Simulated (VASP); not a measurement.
## GdSi2Rh2 with LDA + U: from relaxation to properties

How well does LDA + U reproduce what experiment finds for GdSi2Rh2? The cell is relaxed first, and properties follow on it. The steps: first try, relaxing cell and atoms (LDA + U), second relaxation, single point with fields (LDA + U), band structure (LDA + U), density of states (LDA + U), vibrations at Γ (LDA + U), field gradients at the nuclei (LDA + U) and independent-particle dielectric function (LDA + U). The start is a computed cell from the Materials Project.

Main program and level: VASP 6.6.1; LDA, DFT+U (Gd f 7 eV, Rh d 4 eV), spin-polarised from a ferromagnetic start; plane waves and PAW (Gd, Si, Rh_pv).

**What experiment says.**

“Single crystal growth and characterization of GdRh2Si2” (2016, arxiv:1612.00781) reports for GdRh2Si2, ThCr2Si2-type tetragonal, by powder X-ray diffraction (crushed indium-flux-grown single crystals): lattice constant a 4.042 ± 0.002 Å [measurement temperature not stated; crushed flux-grown crystals]; lattice constant c 9.986 ± 0.004 Å [measurement temperature not stated; crushed flux-grown crystals].

This is a report of a sequence of runs, with most program output left out.

### Step 1. Starting point

Before any relaxation, the start is as follows. Symmetry: I4/mmm, No. 139, tetragonal system. The conventional cell has a = 4.054 Å, b = 4.054 Å, c = 10.013 Å, α = 90.00°, β = 90.00°, γ = 90.00°. Nearest to Gd lie 10 Si at 3.12 to 3.77 Å and 8 Rh at 3.22 Å. Nearest to Si lie 4 Rh at 2.39 Å and 1 Si at 2.47 Å and 5 Gd at 3.12 to 3.77 Å. Nearest to Rh lie 4 Si at 2.39 Å and 4 Rh at 2.87 Å and 4 Gd at 3.22 Å. Farther neighbours are not listed.

### Step 2. First try

This run is made with a changed input; what comes of it follows.

File INCAR:

```
SYSTEM = GdSi2Rh2
PREC = Accurate
ENCUT = 450
EDIFF = 1E-06
NELM = 78
ISMEAR = 1
SIGMA = 0.2
LREAL = .FALSE.
ALGO = Normal
GGA = CA
NBANDS = 37
ISPIN = 2
MAGMOM = 7 0 0 0.6 0.6
LDAU = .TRUE.
LDAUTYPE = 2
LDAUL = 3 -1 2
LDAUU = 7 0 4
LDAUJ = 0 0 0
LDAUPRINT = 1
LASPH = .TRUE.
LMAXMIX = 6
AMIX = 0.2
BMIX = 1E-04
AMIX_MAG = 0.8
BMIX_MAG = 1E-04
LORBIT = 11
LWAVE = .FALSE.
LCHARG = .FALSE.
KPAR = 4
IBRION = 3
NSW = 30
ISIF = 3
EDIFFG = -0.01
POTIM = 3
```

File POSCAR:

```
GdSi2Rh2
1.0
   -2.0271211900      2.0271211900      5.0063684800
    2.0271211900     -2.0271211900      5.0063684800
    2.0271211900      2.0271211900     -5.0063684800
Gd Si Rh
1 2 2
Direct
    0.0000000000      0.0000000000      0.0000000000
    0.6231337200      0.6231337200      0.0000000000
    0.3768662800      0.3768662800      0.0000000000
    0.7500000000      0.2500000000      0.5000000000
    0.2500000000      0.7500000000      0.5000000000
```

File KPOINTS:

```
Automatic mesh
0
Gamma
7 7 7
0 0 0
```

The projector-augmented-wave data sets are Gd, Si and Rh_pv (PBE family, release 64).

Started as:

```console
$ mpirun -np 4 vasp_std
```

Wall time 1.9 min (4 MPI ranks of Intel Xeon Platinum 8259CL at 2.50GHz (Skylake/Cascade Lake), shared host).

The run ended with an error.

VASP's message: “ERROR FEXCF: supplied exchange-correlation table is too small, maximal index : 4518”. No number of this run is used.

The fault in the input: ionic step far too long (POTIM = 3.0 and IBRION = 3). Lower POTIM, or use IBRION = 2.

### Step 3. Relaxing cell and atoms (LDA + U)

Properties are meant for the cell that this level of theory prefers, so cell and atoms are relaxed first (ISIF = 3) until forces and stress are small; EDIFFG sets the threshold.

INCAR, as its differences from that of step 2:

```diff
@@ -4,3 +4,3 @@
 EDIFF = 1E-06
-NELM = 78
+NELM = 150
 ISMEAR = 1
@@ -29,6 +29,5 @@
 KPAR = 4
-IBRION = 3
-NSW = 30
+IBRION = 2
+NSW = 60
 ISIF = 3
 EDIFFG = -0.01
-POTIM = 3
```

POSCAR is that of step 2.

KPOINTS is that of step 2.

Started as:

```console
$ mpirun -np 4 vasp_std
```

Elapsed: 11 min, on 4 MPI ranks; peak memory 1.4 GiB.

The cell holds one magnetic atom, so no antiferromagnetic order fits into it. Experiment finds antiferromagnetic order in this phase (below 107 K, arxiv:1612.00781), so this ferromagnetic run describes another state. A U on the itinerant d states of such a compound is hard to justify; it moves the bands at the Fermi level and favours large moments. The PAW data sets were made with PBE, a small mismatch for LDA. The run keeps the 16 symmetry operations of its start, so it cannot find a distortion of lower symmetry.

Step by step:

```
step  energy less that of the first step (eV)  largest force (eV/Å)  pressure (GPa)  volume (Å³)
   1                                   0.0000                0.5127           -8.83        82.29
   2                                   0.2490                1.1789           19.53        71.95
   3                                  -0.1227                0.0001           -0.28        78.31
   4                                  -0.1228                0.0143           -0.06        78.21
   5                                  -0.1228                0.0264            0.14        78.13
   6                                  -0.1228                0.0099           -0.22        78.27
   7                                  -0.1228                0.0066           -0.06        78.21
   8                                  -0.1228                0.0083           -0.08        78.20
   9                                  -0.1228                0.0177            0.06        78.16
  10                                  -0.1228                0.0112            0.02        78.19
  11                                  -0.1228                0.0104            0.05        78.19
  12                                  -0.1228                0.0094            0.03        78.20
```

```
conventional cell, symmetrised  before  after  change
                         a (Å)   4.054  3.984  -1.7 %
                         b (Å)   4.054  3.984  -1.7 %
                         c (Å)  10.013  9.851  -1.6 %
              volume (Å³/atom)   16.46  15.64  -5.0 %
```

Final coordinates:

```cif
data_structure
_symmetry_space_group_name_H-M 'P 1'
_symmetry_Int_Tables_number 1
_cell_length_a 5.6745
_cell_length_b 5.6745
_cell_length_c 5.6745
_cell_angle_alpha 138.893
_cell_angle_beta 138.893
_cell_angle_gamma 59.538
_cell_volume 78.20
loop_
_atom_site_label
_atom_site_type_symbol
_atom_site_fract_x
_atom_site_fract_y
_atom_site_fract_z
_atom_site_occupancy
Gd1 Gd 0.00000 0.00000 0.00000 1
Si2 Si 0.62398 0.62398 0.00000 1
Si3 Si 0.37602 0.37602 0.00000 1
Rh4 Rh 0.75000 0.25000 0.50000 1
Rh5 Rh 0.25000 0.75000 0.50000 1
```

This step gave:

* electrons: 56
* bands: 37
* irreducible k-points: 40
* symmetry operations: 16
* free energy (TOTEN): -38.86 eV
* energy at zero smearing: -38.86 eV
* Fermi energy: 8.890 eV
* pressure: 0.02947 GPa
* moment of the cell, from the last line of the log: 7.245 μB
* metallic: yes
* SCF cycles over all ionic steps: 112

Spin moment in the PAW sphere by atom:

| atom | spin moment in the PAW sphere (μB) |
| --- | --- |
| Gd1 | 6.94 |
| Si2 | 0.00 |
| Si3 | 0.00 |
| Rh4 | 0.01 |
| Rh5 | 0.01 |

It ends with a largest force of 0.009 eV/Å and a pressure of 0.03 GPa.

### Step 4. Second relaxation

A relaxation keeps the plane waves of the cell it began with, so it is repeated from the new cell, on a basis made for it.

INCAR is that of step 3.

File POSCAR:

```
GdSi2Rh2
1.0
   -1.9922002934      1.9922002934      4.9256153190
    1.9922002934     -1.9922002934      4.9256153190
    1.9922002934      1.9922002934     -4.9256153190
Gd Si Rh
1 2 2
Direct
    0.0000000000      0.0000000000      0.0000000000
    0.6239806994      0.6239806994      0.0000000000
    0.3760193006      0.3760193006      0.0000000000
    0.7500000000      0.2500000000      0.5000000000
    0.2500000000      0.7500000000      0.5000000000
```

KPOINTS is that of step 3.

Started as:

```console
$ mpirun -np 4 vasp_std
```

Wall time 4.5 min (4 MPI ranks); peak memory 1.3 GiB.

Little changed from the start: no atom moved by 0.005 Å and no cell edge by 0.1 %.

This step gave:

| Property | Result |
| --- | --- |
| free energy (TOTEN) | -38.85 eV |
| energy at zero smearing | -38.85 eV |
| Fermi energy | 8.894 eV |
| pressure | -0.01487 GPa |
| SCF cycles over all ionic steps | 46 |

It ends with a largest force of 0.010 eV/Å and a pressure of -0.01 GPa. The volume moved by only 0.03 %, so the volume is settled.

### Step 5. Single point with fields (LDA + U)

The relaxed cell gets a fresh self-consistent run, on a basis set for its own volume, to fix the density and to check the remaining stress.

INCAR, as its differences from that of step 4:

```diff
@@ -27,7 +27,5 @@
 LWAVE = .FALSE.
-LCHARG = .FALSE.
-KPAR = 4
-IBRION = 2
-NSW = 60
-ISIF = 3
-EDIFFG = -0.01
+LCHARG = .TRUE.
+ISIF = 2
+LELF = .TRUE.
+LVHAR = .TRUE.
```

File POSCAR:

```
GdSi2Rh2
1.0
   -1.9920775100      1.9920775100      4.9248211140
    1.9920775100     -1.9920775100      4.9248211140
    1.9920775100      1.9920775100     -4.9248211140
Gd Si Rh
1 2 2
Direct
    0.0000000000      0.0000000000      0.0000000000
    0.6239707304      0.6239707304      0.0000000000
    0.3760292696      0.3760292696      0.0000000000
    0.7500000000      0.2500000000      0.5000000000
    0.2500000000      0.7500000000      0.5000000000
```

KPOINTS is that of step 4.

Started as:

```console
$ mpirun -np 4 vasp_std
```

Run time: 2.2 min. Hardware: 4 MPI ranks; peak memory 0.8 GiB.

With spin, VASP writes an ELF for each channel.

This step gave:

| Property | Result |
| --- | --- |
| SCF cycles | 20 |
| bands | 40 |
| pressure | -0.04313 GPa |

Valence electrons inside each PAW sphere by angular momentum. Sphere charges, by row:

```
atom  s (e)  p (e)  d (e)  f (e)  tot (e)
 Gd1  2.028  5.597  0.592  6.952    15.17
 Si2  0.757  0.911      0      0    1.669
 Si3  0.757  0.911      0      0    1.669
 Rh4  0.389  6.356  7.492      0    14.24
 Rh5  0.389  6.356  7.492      0    14.24
```

Spin density in the ac plane of the conventional cell at fractional y = 0.000, with atoms of Gd and Si and Rh within 0.2 Å of it.

Values in e/Å³, 24 rows by 14 columns, each cell a mean:
```
 9  5  1  0  0  0  0  0  0  0  0  0  3  7
 2  1  0  0  0  0  0  0  0  0  0  0  0  1
 0  0  0  0  0  0  0  0  0  0  0  0  0  0
 0  0  0  0  0  0  0  0  0  0  0  0  0  0
 0  0  0  0  0  0  0  0  0  0  0  0  0  0
 0  0  0  0  0  0  0  0  0  0  0  0  0  0
 0  0  0  0  0  0  0  0  0  0  0  0  0  0
 0  0  0  0  0  0  0  0  0  0  0  0  0  0
 0  0  0  0  0  0  0  0  0  0  0  0  0  0
 0  0  0  0  0  0  0  0  0  0  0  0  0  0
 0  0  0  0  0  0  0  0  0  0  0  0  0  0
 0  0  0  0  0  0  0  0  0  0  0  0  0  0
 0  0  0  0  0  0  0  0  0  0  0  0  0  0
 0  0  0  0  0  0  0  0  0  0  0  0  0  0
 0  0  0  0  0  0  0  0  0  0  0  0  0  0
 0  0  0  0  0  0  0  0  0  0  0  0  0  0
 0  0  0  0  0  0  0  0  0  0  0  0  0  0
 0  0  0  0  0  0  0  0  0  0  0  0  0  0
 0  0  0  0  0  0  0  0  0  0  0  0  0  0
 0  0  0  0  0  0  0  0  0  0  0  0  0  0
 0  0  0  0  0  0  0  0  0  0  0  0  0  0
 0  0  0  0  0  0  0  0  0  0  0  0  0  0
 4  2  1  0  0  0  0  0  0  0  0  0  1  3
12  7  2  0  0  0  0  0  0  0  0  1  4 10
```
Columns run along a (4.0 Å), rows up along c (9.8 Å), edges of the conventional cell, whose origin can differ from the input's. Atoms in or near the plane, at fractional coordinates: Gd at (0.00, 0.00), Si at (0.00, 0.62), Si at (0.00, 0.38), Rh at (0.50, 0.75), Rh at (0.50, 0.25).

ELF of up spins in the ac plane of the conventional cell at fractional y = 0.000, with atoms of Gd and Si and Rh within 0.2 Å of it. It is the smooth field of the valence electrons, not physical close to the nuclei.

Values, 24 rows by 14 columns, each cell a mean:
```
0.66 0.76 0.74 0.48 0.17 0.11 0.17 0.20 0.14 0.10 0.28 0.62 0.78 0.73
0.71 0.65 0.51 0.27 0.14 0.19 0.28 0.30 0.25 0.15 0.16 0.37 0.58 0.69
0.29 0.25 0.17 0.14 0.21 0.28 0.30 0.30 0.30 0.26 0.18 0.14 0.20 0.27
0.08 0.10 0.15 0.21 0.27 0.31 0.32 0.32 0.32 0.30 0.25 0.19 0.13 0.09
0.17 0.19 0.21 0.25 0.34 0.40 0.34 0.30 0.38 0.39 0.29 0.23 0.21 0.18
0.32 0.32 0.28 0.28 0.40 0.36 0.11 0.05 0.21 0.41 0.35 0.27 0.30 0.32
0.46 0.48 0.44 0.36 0.40 0.39 0.20 0.13 0.28 0.42 0.38 0.38 0.47 0.47
0.32 0.47 0.60 0.51 0.39 0.38 0.37 0.35 0.38 0.38 0.43 0.57 0.56 0.39
0.10 0.29 0.57 0.64 0.48 0.35 0.30 0.29 0.31 0.39 0.56 0.64 0.46 0.18
0.21 0.34 0.55 0.65 0.56 0.43 0.34 0.33 0.37 0.48 0.61 0.64 0.47 0.27
0.65 0.65 0.66 0.61 0.49 0.37 0.29 0.28 0.32 0.42 0.55 0.64 0.66 0.65
0.80 0.77 0.68 0.55 0.40 0.27 0.20 0.18 0.22 0.32 0.46 0.61 0.72 0.79
0.78 0.75 0.68 0.57 0.43 0.31 0.23 0.21 0.25 0.35 0.49 0.63 0.71 0.76
0.47 0.53 0.62 0.63 0.53 0.41 0.33 0.31 0.36 0.46 0.59 0.64 0.58 0.49
0.11 0.27 0.54 0.66 0.54 0.40 0.32 0.30 0.34 0.45 0.61 0.64 0.43 0.18
0.17 0.36 0.59 0.60 0.44 0.34 0.32 0.32 0.33 0.37 0.50 0.63 0.52 0.26
0.41 0.50 0.55 0.44 0.40 0.40 0.34 0.30 0.38 0.41 0.39 0.50 0.56 0.46
0.42 0.42 0.36 0.32 0.41 0.36 0.11 0.05 0.21 0.42 0.36 0.32 0.39 0.42
0.26 0.26 0.25 0.27 0.38 0.39 0.20 0.14 0.29 0.41 0.33 0.24 0.25 0.26
0.12 0.15 0.19 0.24 0.31 0.37 0.37 0.35 0.37 0.35 0.27 0.22 0.17 0.14
0.11 0.11 0.12 0.18 0.25 0.28 0.29 0.29 0.29 0.28 0.23 0.15 0.12 0.11
0.48 0.41 0.28 0.16 0.17 0.25 0.31 0.32 0.29 0.22 0.15 0.20 0.34 0.45
0.76 0.75 0.64 0.36 0.14 0.14 0.23 0.26 0.19 0.13 0.21 0.50 0.70 0.76
0.51 0.74 0.77 0.53 0.19 0.09 0.14 0.17 0.11 0.10 0.32 0.66 0.79 0.64
```
Columns run along a (4.0 Å), rows up along c (9.8 Å), edges of the conventional cell, whose origin can differ from the input's. Atoms in or near the plane, at fractional coordinates: Gd at (0.00, 0.00), Si at (0.00, 0.62), Si at (0.00, 0.38), Rh at (0.50, 0.75), Rh at (0.50, 0.25).

Valence density in the ac plane of the conventional cell at fractional y = 0.000, with atoms of Gd and Si and Rh within 0.2 Å of it. It is the smooth field of the valence electrons, not physical close to the nuclei.

Values in e/Å³, 24 rows by 14 columns, each cell a mean:
```
10  8  3  1  0  0  0  0  0  0  0  2  5  9
 3  2  1  0  0  0  0  0  0  0  0  1  2  3
 0  0  0  0  0  0  0  0  0  0  0  0  0  0
 0  0  0  0  0  1  1  1  1  0  0  0  0  0
 0  0  0  0  1  3  5  5  4  2  1  0  0  0
 0  0  0  1  2  5  8  9  7  4  1  0  0  0
 0  0  0  1  2  5  7  8  6  3  1  0  0  0
 0  0  0  1  1  2  3  3  2  1  1  1  0  0
 0  0  0  0  0  0  0  1  0  0  0  0  0  0
 0  0  0  0  0  0  0  0  0  0  0  0  0  0
 0  0  0  0  0  0  0  0  0  0  0  0  0  0
 0  0  0  0  0  0  0  0  0  0  0  0  0  0
 0  0  0  0  0  0  0  0  0  0  0  0  0  0
 0  0  0  0  0  0  0  0  0  0  0  0  0  0
 0  0  0  0  0  0  0  0  0  0  0  0  0  0
 0  0  0  0  1  1  1  1  1  1  0  0  0  0
 0  0  0  1  1  3  5  5  4  2  1  1  0  0
 0  0  0  1  2  5  8  9  7  4  1  0  0  0
 0  0  0  0  2  5  7  8  6  3  1  0  0  0
 0  0  0  0  1  1  3  3  2  1  0  0  0  0
 0  0  0  0  0  0  0  1  0  0  0  0  0  0
 1  1  0  0  0  0  0  0  0  0  0  0  1  1
 6  4  2  1  0  0  0  0  0  0  0  1  3  5
12  9  4  1  0  0  0  0  0  0  0  2  6 11
```
Columns run along a (4.0 Å), rows up along c (9.8 Å), edges of the conventional cell, whose origin can differ from the input's. Atoms in or near the plane, at fractional coordinates: Gd at (0.00, 0.00), Si at (0.00, 0.62), Si at (0.00, 0.38), Rh at (0.50, 0.75), Rh at (0.50, 0.25).

In this run the pressure is -0.04 GPa, small enough to go on.

### Step 6. Band structure (LDA + U)

Levels along the symmetry lines show where the bands peak and cross; KPOINTS_OPT computes them in the converged potential.

INCAR, as its differences from that of step 5:

```diff
@@ -10,5 +10,5 @@
 GGA = CA
-NBANDS = 37
+NBANDS = 46
 ISPIN = 2
-MAGMOM = 7 0 0 0.6 0.6
+MAGMOM = 6.936 -0.004 -0.004 0.01 0.01
 LDAU = .TRUE.
@@ -27,5 +27,3 @@
 LWAVE = .FALSE.
-LCHARG = .TRUE.
-ISIF = 2
-LELF = .TRUE.
-LVHAR = .TRUE.
+LCHARG = .FALSE.
+KPAR = 4
```

POSCAR is that of step 5.

KPOINTS is that of step 5.

File KPOINTS_OPT:

```
Line mode
16
Line-mode
Reciprocal
  0.00000000   0.00000000   0.00000000 GAMMA
 -0.50000000   0.50000000   0.00000000 X

 -0.50000000   0.50000000   0.00000000 X
 -0.50000000   0.50000000  -0.08180909 Y

 -0.50000000   0.50000000  -0.08180909 Y
 -0.29090454   0.29090454  -0.29090454 S

 -0.29090454   0.29090454  -0.29090454 S
  0.00000000   0.00000000   0.00000000 GAMMA

  0.00000000   0.00000000   0.00000000 GAMMA
  0.50000000   0.50000000  -0.50000000 Z

  0.50000000   0.50000000  -0.50000000 Z
  0.29090454   0.70909546  -0.70909546 S1

  0.29090454   0.70909546  -0.70909546 S1
  0.00000000   0.50000000  -0.50000000 N

  0.00000000   0.50000000  -0.50000000 N
 -0.25000000   0.75000000  -0.25000000 P

 -0.25000000   0.75000000  -0.25000000 P
  0.08180909   0.91819091  -0.50000000 Y1

  0.08180909   0.91819091  -0.50000000 Y1
  0.50000000   0.50000000  -0.50000000 Z

 -0.50000000   0.50000000   0.00000000 X
 -0.25000000   0.75000000  -0.25000000 P
```

Started as:

```console
$ mpirun -np 4 vasp_std
```

It took 6.4 min on 4 MPI ranks; peak memory 2 GiB.

Spin-orbit coupling is off here; with elements this heavy it splits and shifts levels by tenths of an eV or more.

This step gave:

- SCF cycles: 18
- bands: 46
- Fermi energy: 8.893 eV
- pressure: -0.03502 GPa

Spin up. Electronic bands along the path, in eV, zero at the Fermi level; # counts the bands kept:

```csv
point,#18,#19,#20,#21,#22,#23,#24,#25
Γ,-1.95,-1.01,-1.01,-0.85,0.10,2.41,2.41,2.61
0.53 of the way,-2.50,-2.11,-1.01,-0.87,0.14,0.78,3.91,4.18
X,-2.42,-2.36,-1.62,-1.62,0.63,0.86,3.55,3.90
0.47 of the way,-2.52,-2.42,-1.58,-1.43,0.63,0.89,3.56,3.90
Y,-2.83,-2.42,-1.40,-1.02,0.63,1.02,3.58,3.80
0.53 of the way,-3.08,-2.41,-0.81,0.10,0.79,1.98,3.17,3.67
S,-3.02,-2.82,-0.21,0.19,0.63,2.48,2.79,3.46
0.53 of the way,-2.22,-1.96,-1.46,-0.91,0.36,1.08,2.20,4.52
Γ,-1.95,-1.01,-1.01,-0.85,0.10,2.41,2.41,2.61
0.53 of the way,-0.93,-0.67,-0.67,0.10,0.38,2.39,3.10,3.10
Z,-0.31,-0.31,-0.03,0.10,1.19,2.22,3.43,3.43
0.47 of the way,-1.79,-1.39,0.29,0.87,1.78,2.38,2.50,2.94
S1,-3.02,-2.82,-0.21,0.19,0.63,2.48,2.79,3.46
0.47 of the way,-3.08,-2.95,-0.87,-0.28,1.22,2.54,2.74,3.74
N,-3.27,-2.42,-1.80,-0.34,1.80,2.33,2.87,3.86
0.53 of the way,-2.66,-2.30,-1.64,-0.66,1.12,1.15,2.74,4.23
P,-2.37,-2.36,-1.64,-1.64,0.76,0.76,3.02,4.19
0.53 of the way,-2.55,-2.41,-1.59,-1.42,0.67,0.88,3.22,4.15
Y1,-2.83,-2.42,-1.40,-1.02,0.63,1.02,3.58,3.80
0.47 of the way,-2.73,-2.33,0.57,0.85,1.28,2.08,2.70,2.71
Z,-0.31,-0.31,-0.03,0.10,1.19,2.22,3.43,3.43
jump to X,-2.42,-2.36,-1.62,-1.62,0.63,0.86,3.55,3.90
0.53 of the way,-2.41,-2.37,-1.63,-1.63,0.68,0.83,3.20,4.12
P,-2.37,-2.36,-1.64,-1.64,0.76,0.76,3.02,4.19
```

Of the projections kept (Gd, Si, Rh), the largest for each band there; the rest of the weight can lie on other orbitals:

```csv
point,#18,#19,#20,#21,#22,#23,#24,#25
Γ,Rh 1.00,Rh 0.45,Rh 0.45,Gd 0.83,Rh 1.00,Rh 0.48,Rh 0.48,Gd 0.94
X,Rh 0.99,Rh 1.00,Gd 0.40,Rh 0.56,Rh 0.89,Rh 0.89,Si 0.64,Gd 0.99
Y,Rh 0.94,Rh 0.99,Rh 0.63,Rh 0.59,Rh 0.89,Rh 0.83,Si 0.56,Gd 0.89
S,Rh 0.96,Rh 0.99,Rh 0.56,Rh 0.65,Rh 0.61,Gd 0.49,Gd 0.66,Gd 0.83
Γ,Rh 1.00,Rh 0.45,Rh 0.45,Gd 0.83,Rh 1.00,Rh 0.48,Rh 0.48,Gd 0.94
Z,Rh 0.64,Rh 0.64,Gd 0.43,Rh 1.00,Rh 0.66,Gd 1.00,Gd 0.70,Gd 0.70
```

Spin down. The electronic bands at the labelled points (eV, zero at the Fermi level; # counts the bands kept):

```
          point    #11    #12    #13    #14   #15   #16   #17   #18
              Γ  -1.93  -0.79  -0.79  -0.41  0.15  2.08  2.08  3.41
0.53 of the way  -2.48  -1.96  -0.76  -0.72  0.40  0.90  3.47  3.65
              X  -2.39  -2.35  -1.36  -1.35  0.71  0.96  3.01  3.52
0.47 of the way  -2.48  -2.39  -1.34  -1.19  0.71  0.99  3.03  3.52
              Y  -2.78  -2.40  -1.20  -0.80  0.71  1.12  3.10  3.51
0.53 of the way  -3.06  -2.38  -0.65   0.27  0.94  2.14  3.24  3.51
              S  -3.00  -2.79   0.08   0.23  0.73  2.78  3.11  3.50
0.53 of the way  -2.12  -1.91  -1.38  -0.63  0.64  1.33  2.38  3.72
              Γ  -1.93  -0.79  -0.79  -0.41  0.15  2.08  2.08  3.41
0.53 of the way  -0.77  -0.53  -0.53   0.15  0.70  2.82  2.82  3.15
              Z  -0.26  -0.26   0.15   0.24  1.54  2.97  3.42  3.49
0.47 of the way  -1.72  -1.34   0.47   1.00  2.10  2.51  2.61  3.27
             S1  -3.00  -2.79   0.08   0.23  0.73  2.78  3.11  3.50
0.47 of the way  -3.04  -2.92  -0.77   0.02  1.30  2.71  3.07  3.55
              N  -3.27  -2.47  -1.61  -0.03  2.08  2.19  3.25  3.51
0.53 of the way  -2.63  -2.25  -1.44  -0.46  1.26  1.32  2.76  3.60
              P  -2.37  -2.26  -1.37  -1.37  0.85  0.85  2.86  3.60
0.53 of the way  -2.47  -2.39  -1.35  -1.18  0.75  0.98  2.96  3.54
             Y1  -2.78  -2.40  -1.20  -0.80  0.71  1.12  3.10  3.51
0.47 of the way  -2.64  -2.31   0.67   0.91  1.49  2.45  2.86  2.94
              Z  -0.26  -0.26   0.15   0.24  1.54  2.97  3.42  3.49
      jump to X  -2.39  -2.35  -1.36  -1.35  0.71  0.96  3.01  3.52
0.53 of the way  -2.39  -2.36  -1.37  -1.36  0.76  0.92  2.93  3.55
              P  -2.37  -2.26  -1.37  -1.37  0.85  0.85  2.86  3.60
```

Of the projections kept (Gd, Si, Rh), the largest for each band there; the rest of the weight can lie on other orbitals:

```csv
point,#11,#12,#13,#14,#15,#16,#17,#18
Γ,Rh 0.81,Rh 0.49,Rh 0.49,Gd 0.81,Rh 1.00,Gd 0.40,Gd 0.40,Gd 0.94
X,Rh 1.00,Rh 1.00,Rh 0.52,Rh 0.38,Rh 0.88,Rh 0.89,Gd 0.57,Gd 0.93
Y,Rh 0.95,Rh 1.00,Rh 0.61,Rh 0.57,Rh 0.88,Rh 0.83,Gd 0.58,Gd 0.93
S,Rh 0.96,Rh 0.99,Rh 0.57,Rh 0.64,Rh 0.60,Gd 0.58,Gd 0.65,Gd 0.92
Γ,Rh 0.81,Rh 0.49,Rh 0.49,Gd 0.81,Rh 1.00,Gd 0.40,Gd 0.40,Gd 0.94
Z,Rh 0.63,Rh 0.63,Rh 1.00,Si 0.36,Rh 0.67,Gd 1.00,Gd 0.96,Gd 0.80
```

There is no gap at this level.

(Continued in part 2 of 2.)

[Lines on the potential files, build, host, timing and source positions are cut from VASP's logs without a mark.]

[Logs are printed without paths, hosts, clocks, repeated set-up lines and the standing remarks that a program may print on its own settings, such as how far it seeks lower states.]

[Hosts, paths, dates, database ids (printed as entryN), source tags and the programs' standing remarks are cut or masked in the printed files.]

[A measured line is paired with the nearest computed mode of its activity, which favours agreement.]

[In band tables of VASP the shares of atoms and orbitals are scaled to a sum of 1 inside the atoms' spheres.]
